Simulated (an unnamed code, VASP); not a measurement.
Given: the input of a run of the unnamed code on BPd4.

Contents of input.yaml:

```yaml
crystal:
  lattice:
    - [2.8920299704, 0.0, 0.0]
    - [0.0, 4.3650077954, 0.0]
    - [0.0, 0.0, 5.856315]
  atoms:
    - { symbol: Pd, position: [0.5, 0.0, 0.197578] }
    - { symbol: Pd, position: [0.0, 0.0, 0.61947] }
    - { symbol: Pd, position: [0.0, 0.5, 0.329164] }
    - { symbol: Pd, position: [0.5, 0.5, 0.867561] }
    - { symbol: B, position: [0.5, 0.0, 0.863227] }
hamiltonian:
  xc: lda
  pseudopotentials: { kind: paw }
kpoints:
  mp_grid: { grid: [7, 5, 4] }
  band_path:
    path:
      - [[0.0, 0.0, 0.0], [0.5, 0.0, 0.0], [0.5, 0.5, 0.0], [0.0, 0.5, 0.0], [0.0, 0.0, 0.0], [0.0, 0.0, 0.5], [0.5, 0.0, 0.5], [0.5, 0.5, 0.5], [0.0, 0.5, 0.5], [0.0, 0.0, 0.5]]
      - [[0.0, 0.5, 0.0], [0.0, 0.5, 0.5]]
      - [[0.5, 0.0, 0.5], [0.5, 0.0, 0.0]]
      - [[0.5, 0.5, 0.0], [0.5, 0.5, 0.5]]
    npoints: 14
scf:
  occupations: { method: fermi_dirac, width: 0.05 }
  n_extra_bands: 12
output:
  forces: true
  stress: true
  eigenvalues: true
  fatbands: true
```

Potentials or basis: unnamed-code PAW.

Command:

```console
$ dft run input.yaml --threads 2 --pin off --max-ram 5632MiB --backend cpu --events-out ev --progress --plain --runs-dir out
```

Question: Set up the same calculation for VASP 6.6.1. Potentials there: VASP PAW LDA potentials, release 64 (Pd, B).

Answer: As run (the cutoff follows the program's own potentials):

The input INCAR:

```
SYSTEM = BPd4
  PREC = Accurate
  ENCUT = 520
  EDIFF = 1E-6
  ISMEAR = -1
  SIGMA = 0.05
  LREAL = .FALSE.
  LASPH = .TRUE.
  NELM = 100
  ALGO = Fast
  ISIF = 2
  LWAVE = .FALSE.
  LCHARG = .FALSE.
  LMAXMIX = 4
  GGA = CA
  NBANDS = 30
```

Contents of KPOINTS:

```
regular mesh
0
G
  7 5 4
  0 0 0
```

Contents of POSCAR:

```
BPd4
1.0
    2.8920299704      0.0000000000      0.0000000000
    0.0000000000      4.3650077954      0.0000000000
    0.0000000000      0.0000000000      5.8563150000
Pd B
4 1
Direct
    0.5000000000      0.0000000000      0.1975780000
    0.0000000000      0.0000000000      0.6194700000
    0.0000000000      0.5000000000      0.3291640000
    0.5000000000      0.5000000000      0.8675610000
    0.5000000000      0.0000000000      0.8632270000
```

Contents of KPOINTS_OPT:

```
path GXSYGZURTZ,YT,UX,SR
10
line-mode
reciprocal
 0.0000000000  0.0000000000  0.0000000000  G
 0.5000000000  0.0000000000  0.0000000000  X

 0.5000000000  0.0000000000  0.0000000000  X
 0.5000000000  0.5000000000  0.0000000000  S

 0.5000000000  0.5000000000  0.0000000000  S
 0.0000000000  0.5000000000  0.0000000000  Y

 0.0000000000  0.5000000000  0.0000000000  Y
 0.0000000000  0.0000000000  0.0000000000  G

 0.0000000000  0.0000000000  0.0000000000  G
 0.0000000000  0.0000000000  0.5000000000  Z

 0.0000000000  0.0000000000  0.5000000000  Z
 0.5000000000  0.0000000000  0.5000000000  U

 0.5000000000  0.0000000000  0.5000000000  U
 0.5000000000  0.5000000000  0.5000000000  R

 0.5000000000  0.5000000000  0.5000000000  R
 0.0000000000  0.5000000000  0.5000000000  T

 0.0000000000  0.5000000000  0.5000000000  T
 0.0000000000  0.0000000000  0.5000000000  Z

 0.0000000000  0.5000000000  0.0000000000  Y
 0.0000000000  0.5000000000  0.5000000000  T

 0.5000000000  0.0000000000  0.5000000000  U
 0.5000000000  0.0000000000  0.0000000000  X

 0.5000000000  0.5000000000  0.0000000000  S
 0.5000000000  0.5000000000  0.5000000000  R
```

Potentials or basis: VASP PAW LDA potentials, release 64 (Pd, B).

Run with:

```bash
$ cat potpaw_LDA.64/Pd/POTCAR potpaw_LDA.64/B/POTCAR > POTCAR
$ mpirun -np 1 vasp_std > vasp.out
```

Both were run:

|  | VASP | unnamed code | unnamed code less VASP |
| --- | --- | --- | --- |
| gap on the k mesh at the Fermi level (eV) | none | none | - |
| pressure (GPa) | -12.8 | -13.3 | -0.49 |
| largest component of the traceless stress (GPa) | 0.58 | 0.48 | -0.106 |
| rms of the force components (eV/Å) | 0.066 | 0.084 | +0.0176 |

Atom by atom the forces differ by 0.024 eV/Å (rms over components). A gap of «none» marks a metal or a gap that the smearing closes. The two sets of potentials don't hold the same shells in valence.

Caveats: the PAW data sets come from PBE, with cores solved anew for the run's functional, which leaves a small shift of forces and pressure (unnamed code).

How long it took:

|  | unnamed code | VASP |
| --- | --- | --- |
| wall time | 28 s | not given |
| run on | 2 threads | 1 core |
| processor | Arm Neoverse V2 | Intel Xeon Platinum 8488C (Sapphire Rapids) |
| launch command | `dft run input.yaml --threads 2 --pin off --max-ram 5632MiB --backend cpu --events-out ev --progress --plain --runs-dir out` | `mpirun -np 1 vasp_std > vasp.out` |

Each time is that of a single run on a host shared with other jobs, which can slow it. A time includes anything else that the run computed. The unnamed code was a development build. These times show the scale of the cost.
